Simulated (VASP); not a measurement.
# Vibrations of EuCd2P2 at several levels of theory, part 2 of 3

Aim: the vibrations of EuCd2P2 at the zone centre, at several levels of theory. The starting structure is a computed structure from the Materials Project. These runs hold a net moment, 7.0 μB a cell; experiment finds antiferromagnetic order in this phase at low temperature (arxiv:2203.12739), so these aren't the modes of its ground state.

VASP 6.6.1.

**2. Modes with LDA (continued)**

Level of this step: LDA, spin-polarised from a ferromagnetic start; plane waves and PAW (Eu, Cd, P) (VASP).

Parts of OUTCAR (step 2):

```text
ion  position               nearest neighbor table
   1  0.000  0.000  0.000-   4 2.94   5 2.94   4 2.94   5 2.94   5 2.94   4 2.94   2 3.47   3 3.47
                             2 3.47   3 3.47   2 3.47   3 3.47
   2  0.333  0.667  0.640-   5 2.58   5 2.58   5 2.58   4 2.74   3 3.11   3 3.11   3 3.11   1 3.47
                             1 3.47   1 3.47
   3  0.667  0.333  0.360-   4 2.58   4 2.58   4 2.58   5 2.74   2 3.11   2 3.11   2 3.11   1 3.47
                             1 3.47   1 3.47
   4  0.333  0.667  0.239-   3 2.58   3 2.58   3 2.58   2 2.74   1 2.94   1 2.94   1 2.94
   5  0.667  0.333  0.761-   2 2.58   2 2.58   2 2.58   3 2.74   1 2.94   1 2.94   1 2.94

  LATTYP: Found a hexagonal cell.
 ALAT       =     4.2389611760
 C/A-ratio  =     1.6100399843

 Subroutine GETGRP returns: Found 12 space group operations
 (whereof 12 operations were pure point group operations)

The static configuration has the point symmetry D_3d.

 Found     62 irreducible k-points:

   k-points           NKPTS =     62   k-points in BZ     NKDIM =     62   number of bands    NBANDS=     39

   dimension x,y,z NGX =    30 NGY =   30 NGZ =   48
   dimension x,y,z NGXF=    60 NGYF=   60 NGZF=   96

   ENCUT  =  450.0 eV  33.07 Ry    5.75 a.u.   7.33  7.33 11.80*2*pi/ulx,y,z

   NELECT =      51.0000    total number of electrons

 k-points in reciprocal lattice and weights: Automatic mesh
   0.00000000  0.00000000  0.00000000       0.002
   0.11111111  0.00000000  0.00000000       0.012
   0.22222222  0.00000000  0.00000000       0.012
   0.33333333  0.00000000  0.00000000       0.012
   0.44444444  0.00000000  0.00000000       0.012
   0.11111111  0.11111111  0.00000000       0.012
   0.22222222  0.11111111  0.00000000       0.025
   0.33333333  0.11111111  0.00000000       0.025
   0.44444444  0.11111111  0.00000000       0.012
[...]
0.33333333  0.22222222  0.50000000       0.025
   0.33333333  0.33333333  0.50000000       0.004

 average (electrostatic) potential at core
       1 -37.8281       2 -37.8217       3 -37.8156       4 -83.9273       5 -83.9391

 E-fermi :   4.7002

 spin component 1
 k-point     1 :       0.0000    0.0000    0.0000
  band No.  band energies     occupation
    ...
     22       3.3824      1.00000
     23       4.3795      1.00500
     24       4.4499      1.01995
     25       4.4499      1.01995
     26       4.5192      1.03540
     27       4.7182      0.39884
     28       4.9638     -0.01612
     29       4.9638     -0.01612
     30       4.9740     -0.01348
     31       5.1768     -0.00003
    ...

 k-point     2 :       0.1111    0.0000    0.0000
  band No.  band energies     occupation
    ...
     24       4.4376      1.01641
     25       4.4480      1.01938
     26       4.5147      1.03544
     27       4.5661      1.01034
     28       4.6975      0.51522
     29       4.7463      0.25281
     30       5.2157     -0.00001
     31       5.4532     -0.00000
     32       6.0135     -0.00000
     33       6.4686     -0.00000
    ...

 k-point     3 :       0.2222    0.0000    0.0000
  band No.  band energies     occupation
    ...
     25       4.4355      1.01583
     26       4.4846      1.03034
     27       4.4920      1.03222
     28       4.5826      0.98581
     29       4.6031      0.94013
     30       5.2868     -0.00000
     31       5.6939     -0.00000
     32       6.9878     -0.00000
     33       7.1159     -0.00000
     34       7.4510     -0.00000
    ...

 k-point     4 :       0.3333    0.0000    0.0000
  band No.  band energies     occupation
    ...
     25       4.4292      1.01419
     26       4.4609      1.02329
     27       4.4714      1.02651
     28       4.5316      1.03366
     29       4.5853      0.98074
     30       4.9476     -0.02080
     31       6.2386     -0.00000
     32       7.5039     -0.00000
     33       7.5200     -0.00000
     34       7.9351      0.00000
    ...

 k-point     5 :       0.4444    0.0000    0.0000
  band No.  band energies     occupation
    ...
     25       4.4412      1.01740
     26       4.4501      1.02001
     27       4.4617      1.02354
     28       4.5241      1.03503
     29       4.5866      0.97835
     30       4.7238      0.36846
     31       6.6678     -0.00000
     32       6.9302     -0.00000
     33       8.1815      0.00000
     34       8.4029      0.00000
    ...

 k-point     6 :       0.1111    0.1111    0.0000
  band No.  band energies     occupation
    ...
     24       4.4180      1.01151
     25       4.4469      1.01906
     26       4.4969      1.03328
     27       4.5042      1.03454
     28       4.5435      1.02916
     29       4.7286      0.34296
     30       5.3799     -0.00000
     31       5.9638     -0.00000
     32       6.0375     -0.00000
     33       6.9890     -0.00000
    ...

  Total       -0.0377265     -0.0377265     -0.0822292     -0.0000000      0.0000000      0.0000000
  in kB       -0.5691303     -0.5691303     -1.2404835     -0.0000000      0.0000000      0.0000000
  external PRESSURE =      -0.7929147 kB  Pullay stress =       0.0000000 kB

  energy-cutoff  :      450.00
  volume of cell :      106.21
      direct lattice vectors                 reciprocal lattice vectors
     4.238961176  0.000000000  0.000000000     0.235906855  0.136200886  0.000000000
    -2.119480588  3.671048064  0.000000000     0.000000000  0.272401773  0.000000000
     0.000000000  0.000000000  6.824896985     0.000000000  0.000000000  0.146522358

 POSITION                                       TOTAL-FORCE (eV/Angst)
 -----------------------------------------------------------------------------------
      0.00000      0.00000      0.00000        -0.000000     -0.000000     -0.014843
     -0.00000      2.44737      4.36790         0.000000     -0.000000     -0.020583
      2.11948      1.22368      2.45699        -0.000000      0.000000     -0.008867
     -0.00000      2.44737      1.61337         0.000000     -0.000000      0.077454
      2.11948      1.22368      5.19653        -0.000000     -0.000000     -0.033161
 -----------------------------------------------------------------------------------
    total drift:                                0.000000      0.000000      0.000035

  FREE ENERGIE OF THE ION-ELECTRON SYSTEM (eV)
  ---------------------------------------------------
  free  energy   TOTEN  =       -29.8290653183 eV

  energy  without entropy=      -29.8610298356  energy(sigma->0) =      -29.83972016

 Eigenvectors and eigenvalues of the dynamical matrix
 ----------------------------------------------------

   1 f  =    8.070108 THz    50.705981 2PiTHz  269.189813 cm-1    33.375268 meV
[...]
2.119481  1.223683  2.456992     0.000000    0.000000   -0.059077
     -0.000000  2.447365  1.628372    -0.000000   -0.000000   -0.704635
      2.119481  1.223683  5.196525    -0.000000   -0.000000    0.704635

   4 f  =    7.460551 THz    46.876022 2PiTHz  248.857183 cm-1    30.854344 meV
             X         Y         Z           dx          dy          dz
      0.000000  0.000000  0.000000    -0.160285   -0.000000    0.000000
     -0.000000  2.447365  4.367905    -0.249133   -0.000000    0.000000
      2.119481  1.223683  2.456992    -0.249133   -0.000000   -0.000000
     -0.000000  2.447365  1.628372     0.651987    0.000000   -0.000000
      2.119481  1.223683  5.196525     0.651987    0.000000    0.000000

   5 f  =    7.460551 THz    46.876022 2PiTHz  248.857183 cm-1    30.854344 meV
             X         Y         Z           dx          dy          dz
      0.000000  0.000000  0.000000    -0.000000    0.160285    0.000000
     -0.000000  2.447365  4.367905    -0.000000    0.249133   -0.000000
      2.119481  1.223683  2.456992    -0.000000    0.249133   -0.000000
     -0.000000  2.447365  1.628372     0.000000   -0.651987    0.000000
      2.119481  1.223683  5.196525     0.000000   -0.651987   -0.000000

   6 f  =    5.256227 THz    33.025846 2PiTHz  175.328846 cm-1    21.737997 meV
             X         Y         Z           dx          dy          dz
      0.000000  0.000000  0.000000    -0.000000   -0.000000    0.146683
     -0.000000  2.447365  4.367905    -0.000000   -0.000000    0.256257
      2.119481  1.223683  2.456992    -0.000000    0.000000    0.256257
     -0.000000  2.447365  1.628372     0.000000    0.000000   -0.650826
      2.119481  1.223683  5.196525     0.000000    0.000000   -0.650826

   7 f  =    3.694829 THz    23.215296 2PiTHz  123.246232 cm-1    15.280578 meV
             X         Y         Z           dx          dy          dz
      0.000000  0.000000  0.000000     0.000000    0.000000   -0.794615
     -0.000000  2.447365  4.367905    -0.000000    0.000000    0.422376
      2.119481  1.223683  2.456992    -0.000000    0.000000    0.422376
     -0.000000  2.447365  1.628372     0.000000    0.000000    0.076761
      2.119481  1.223683  5.196525    -0.000000   -0.000000    0.076761

   8 f  =    3.195589 THz    20.078480 2PiTHz  106.593386 cm-1    13.215890 meV
             X         Y         Z           dx          dy          dz
      0.000000  0.000000  0.000000    -0.000000    0.000000   -0.000000
     -0.000000  2.447365  4.367905     0.000000    0.000000   -0.704635
      2.119481  1.223683  2.456992     0.000000   -0.000000    0.704635
     -0.000000  2.447365  1.628372     0.000000   -0.000000   -0.059077
      2.119481  1.223683  5.196525     0.000000    0.000000    0.059077

   9 f  =    2.881917 THz    18.107620 2PiTHz   96.130412 cm-1    11.918647 meV
             X         Y         Z           dx          dy          dz
      0.000000  0.000000  0.000000     0.790939   -0.000013    0.000000
     -0.000000  2.447365  4.367905    -0.427586    0.000007   -0.000000
      2.119481  1.223683  2.456992    -0.427586    0.000007    0.000000
     -0.000000  2.447365  1.628372    -0.066164    0.000001   -0.000000
      2.119481  1.223683  5.196525    -0.066164    0.000001    0.000000

  10 f  =    2.881917 THz    18.107620 2PiTHz   96.130412 cm-1    11.918647 meV
             X         Y         Z           dx          dy          dz
      0.000000  0.000000  0.000000     0.000013    0.790939   -0.000000
     -0.000000  2.447365  4.367905    -0.000007   -0.427586    0.000000
      2.119481  1.223683  2.456992    -0.000007   -0.427586   -0.000000
     -0.000000  2.447365  1.628372    -0.000001   -0.066164    0.000000
      2.119481  1.223683  5.196525    -0.000001   -0.066164   -0.000000

  11 f  =    2.364413 THz    14.856042 2PiTHz   78.868315 cm-1     9.778420 meV
             X         Y         Z           dx          dy          dz
      0.000000  0.000000  0.000000     0.000000    0.000000   -0.000000
     -0.000000  2.447365  4.367905     0.659673    0.000015    0.000000
      2.119481  1.223683  2.456992    -0.659673   -0.000015   -0.000000
     -0.000000  2.447365  1.628372    -0.254620   -0.000006    0.000000
      2.119481  1.223683  5.196525     0.254620    0.000006   -0.000000

  12 f  =    2.364413 THz    14.856042 2PiTHz   78.868315 cm-1     9.778420 meV
             X         Y         Z           dx          dy          dz
      0.000000  0.000000  0.000000    -0.000000   -0.000000    0.000000
     -0.000000  2.447365  4.367905     0.000015   -0.659673   -0.000000
      2.119481  1.223683  2.456992    -0.000015    0.659673    0.000000
     -0.000000  2.447365  1.628372    -0.000006    0.254620   -0.000000
      2.119481  1.223683  5.196525     0.000006   -0.254620    0.000000

  13 f/i=    0.002748 THz     0.017269 2PiTHz    0.091679 cm-1     0.011367 meV
             X         Y         Z           dx          dy          dz
      0.000000  0.000000  0.000000     0.000000   -0.000000   -0.589128
     -0.000000  2.447365  4.367905     0.000000   -0.000000   -0.505896
      2.119481  1.223683  2.456992     0.000000   -0.000000   -0.505896
     -0.000000  2.447365  1.628372     0.000000   -0.000000   -0.265581
      2.119481  1.223683  5.196525     0.000000   -0.000000   -0.265581

  14 f/i=    0.007327 THz     0.046038 2PiTHz    0.244409 cm-1     0.030303 meV
             X         Y         Z           dx          dy          dz
      0.000000  0.000000  0.000000    -0.086974    0.584088   -0.000000
     -0.000000  2.447365  4.367905    -0.074389    0.499569   -0.000000
      2.119481  1.223683  2.456992    -0.074389    0.499569   -0.000000
     -0.000000  2.447365  1.628372    -0.039116    0.262688   -0.000000
      2.119481  1.223683  5.196525    -0.039116    0.262688   -0.000000

  15 f/i=    0.007327 THz     0.046038 2PiTHz    0.244409 cm-1     0.030303 meV
             X         Y         Z           dx          dy          dz
      0.000000  0.000000  0.000000     0.584088    0.086974    0.000000
     -0.000000  2.447365  4.367905     0.499569    0.074389    0.000000
      2.119481  1.223683  2.456992     0.499569    0.074389    0.000000
     -0.000000  2.447365  1.628372     0.262688    0.039116    0.000000
      2.119481  1.223683  5.196525     0.262688    0.039116    0.000000

 ELASTIC MODULI CONTR FROM IONIC RELAXATION (kBar)
 Direction    XX          YY          ZZ          XY          YZ          ZX
 --------------------------------------------------------------------------------
 XX        -143.4017     77.7031    -15.1737     -0.0000     84.9135      0.0000
 YY          77.7031   -143.4017    -15.1737      0.0000    -84.9135     -0.0000
 ZZ         -15.1737    -15.1737   -143.3567      0.0000     -0.0000     -0.0000
 XY          -0.0000      0.0000      0.0000   -110.5524      0.0000     84.9135
 YZ          84.9135    -84.9135     -0.0000      0.0000   -107.2646     -0.0000
 ZX           0.0000     -0.0000     -0.0000     84.9135     -0.0000   -107.2644
 --------------------------------------------------------------------------------

 total charge
# of ion       s       p       d       f       tot
--------------------------------------------------
    1        2.028   5.693   0.415   6.634  14.770
    2        0.488   0.394   9.515   0.000  10.397
    3        0.488   0.394   9.515   0.000  10.397
    4        1.028   1.472   0.000   0.000   2.500
    5        1.028   1.472   0.000   0.000   2.500
--------------------------------------------------
tot          5.059   9.424  19.446   6.634  40.563

 magnetization (x)
# of ion       s       p       d       f       tot
--------------------------------------------------
    1       -0.007  -0.084   0.087   6.585   6.581
    2        0.005   0.003   0.003   0.000   0.010
    3        0.005   0.003   0.003   0.000   0.010
    4       -0.003  -0.015   0.000   0.000  -0.018
    5       -0.003  -0.015   0.000   0.000  -0.018
--------------------------------------------------
tot         -0.004  -0.108   0.093   6.585   6.567

[... 6 further parts left out ...]
```

The last energy, forces, stress and levels in OUTCAR belong to the last displaced cell, not to the cell of POSCAR. Without U or exact exchange the f electrons of Eu come out too delocalised, which can shrink the cell and pin f bands at the Fermi level. The PAW data sets were made with PBE, a small mismatch for LDA.

LDA: the zone-centre modes are Eg (2) 269.2, A1g (2) 254.5, Eu (2) 248.9, A2u (2) 175.3, A2u (1) 123.2, A1g (1) 106.6, Eu (1) 96.1, Eg (1) 78.9 cm⁻¹.

**3. Modes with LDA at the given cell**

The atoms were first relaxed in the fixed cell, in a run that isn't shown.

INCAR

```
SYSTEM = EuCd2P2
PREC = Accurate
ENCUT = 450
EDIFF = 1E-08
NELM = 150
ISMEAR = 1
SIGMA = 0.15
LREAL = .FALSE.
ALGO = Normal
GGA = CA
NBANDS = 39
ISPIN = 2
MAGMOM = 7 0 0 0 0
LASPH = .TRUE.
LMAXMIX = 6
AMIX = 0.2
BMIX = 1E-04
AMIX_MAG = 0.8
BMIX_MAG = 1E-04
LORBIT = 11
LWAVE = .FALSE.
LCHARG = .FALSE.
KPAR = 8
IBRION = 6
NFREE = 2
POTIM = 0.015
NSW = 1
ISIF = 2
```

POSCAR

```
EuCd2P2
1.0
    4.3397285508      0.0000000000      0.0000000000
   -2.1698642754      3.7583151705      0.0000000000
    0.0000000000      0.0000000000      7.1326169200
Eu Cd P
1 2 2
Direct
    0.0000000000      0.0000000000      0.0000000000
    0.3333333333      0.6666666667      0.6390442055
    0.6666666667      0.3333333333      0.3609557945
    0.3333333333      0.6666666667      0.2449738916
    0.6666666667      0.3333333333      0.7550261084
```

KPOINTS

```
Automatic mesh
0
Gamma
9 9 6
0 0 0
```

PAW data sets: Eu, Cd and P (PBE family, release 64).

Started as:

```sh
$ mpirun -np 8 vasp_std
```

Output:

```text
[banner, memory and clock lines left out]
running    8 mpi-ranks, on    1 nodes
[...]
[... a notice as in an earlier step ...]

 [... a notice as in an earlier step ...]

 LDA part: xc-table for (Slater(with rela. corr.)+CA(PZ))
 , standard interpolation
 POSCAR, INCAR and KPOINTS ok, starting setup
[...]
entering main loop
       N       E                     dE             d eps       ncg     rms          rms(c)
DAV:   1     0.322271263475E+03    0.32227E+03   -0.20112E+04 14388   0.413E+03
DAV:   2     0.101044806653E+02   -0.31217E+03   -0.28326E+03 14798   0.533E+02
DAV:   3    -0.260963514628E+02   -0.36201E+02   -0.35546E+02 13986   0.118E+02
DAV:   4    -0.293402927235E+02   -0.32439E+01   -0.32263E+01 18785   0.251E+01
[...]
DAV:  20    -0.296611076772E+02    0.33250E-07   -0.35066E-07 18420   0.569E-03    0.527E-03
DAV:  21    -0.296611076584E+02    0.18804E-07   -0.50014E-08 11595   0.355E-03    0.321E-03
DAV:  22    -0.296611076543E+02    0.40891E-08   -0.30031E-08  9715   0.276E-03
   1 F= -.29661108E+02 E0= -.29674791E+02  d E =0.410515E-01  mag=     6.9797
[... from here on, the cycles between the ionic steps are left out ...]
   2 F= -.29660854E+02 E0= -.29674537E+02  d E =0.410505E-01  mag=     6.9797
   3 F= -.29660854E+02 E0= -.29674537E+02  d E =0.410504E-01  mag=     6.9797
   4 F= -.29660657E+02 E0= -.29674339E+02  d E =0.410459E-01  mag=     6.9797
   5 F= -.29660657E+02 E0= -.29674339E+02  d E =0.410460E-01  mag=     6.9797
   6 F= -.29660650E+02 E0= -.29674333E+02  d E =0.410491E-01  mag=     6.9797
   7 F= -.29660650E+02 E0= -.29674333E+02  d E =0.410499E-01  mag=     6.9797
   8 F= -.29660771E+02 E0= -.29674441E+02  d E =0.410100E-01  mag=     6.9795
   9 F= -.29660734E+02 E0= -.29674432E+02  d E =0.410932E-01  mag=     6.9798
  10 F= -.29660571E+02 E0= -.29674254E+02  d E =0.410483E-01  mag=     6.9797
  11 F= -.29660571E+02 E0= -.29674254E+02  d E =0.410473E-01  mag=     6.9797
  12 F= -.29660696E+02 E0= -.29674376E+02  d E =0.410378E-01  mag=     6.9795
  13 F= -.29660673E+02 E0= -.29674355E+02  d E =0.410482E-01  mag=     6.9798
 Finite differences progress:
  Degree of freedom:   6/  6
  Displacement:        2/  2
  Total:              12/ 12
```

Wall time 13 min (8 MPI ranks of Intel Xeon 6975P-C (Granite Rapids), shared host); peak memory 17 GiB.

OUTCAR, selected parts (step 3):

```text
  Total       -3.6952237     -3.6952237     -4.1330045     -0.0000000      0.0000000      0.0000000
  in kB      -50.8916649    -50.8916649    -56.9209057     -0.0000000      0.0000000      0.0000000
  external PRESSURE =     -52.9014118 kB  Pullay stress =       0.0000000 kB

 POSITION                                       TOTAL-FORCE (eV/Angst)
 -----------------------------------------------------------------------------------
      0.00000      0.00000      0.00000        -0.000000      0.000000     -0.006034
     -0.00000      2.50554      4.55806        -0.000000      0.000000     -0.011101
      2.16986      1.25277      2.57456         0.000000     -0.000000     -0.009383
     -0.00000      2.50554      1.73230        -0.000000     -0.000000      0.057017
      2.16986      1.25277      5.38531         0.000000     -0.000000     -0.030499
 -----------------------------------------------------------------------------------
    total drift:                               -0.000000      0.000000      0.000082

  FREE ENERGIE OF THE ION-ELECTRON SYSTEM (eV)
  ---------------------------------------------------
  free  energy   TOTEN  =       -29.6606727052 eV

  energy  without entropy=      -29.7017208811  energy(sigma->0) =      -29.67435543

 magnetization (x)
# of ion       s       p       d       f       tot
--------------------------------------------------
    1       -0.008  -0.086   0.070   6.631   6.607
    2        0.003   0.001   0.001   0.000   0.005
    3        0.003   0.001   0.001   0.000   0.005
    4       -0.002  -0.016   0.000   0.000  -0.018
    5       -0.002  -0.016   0.000   0.000  -0.018
--------------------------------------------------
tot         -0.006  -0.117   0.072   6.631   6.581

[... 1 part as in an earlier step ...]

[... 2 further parts left out ...]
[key lines of the parts left out:]
E-fermi :   3.9572
```

The last energy, forces and stress in OUTCAR belong to the last displaced cell, not to that of POSCAR.

With LDA at the given cell the modes are at the top Eg (2) 231.5, A1g (2) 225.2 cm⁻¹, at the bottom Eu (1) 74.9, Eg (1) 68.3 cm⁻¹, with 4 more of the listed ones between; the largest shift is -37.7 cm⁻¹, in Eg (2), from LDA.

(Continued in part 3 of 3.)

[Lines on the potential files, build, host, timing and source positions are cut from VASP's logs without a mark.]

[Logs are printed without paths, hosts, clocks, repeated set-up lines and the standing remarks that a program may print on its own settings, such as how far it seeks lower states.]

[Hosts, paths, dates, database ids (printed as entryN), source tags and the programs' standing remarks are cut or masked in the printed files.]
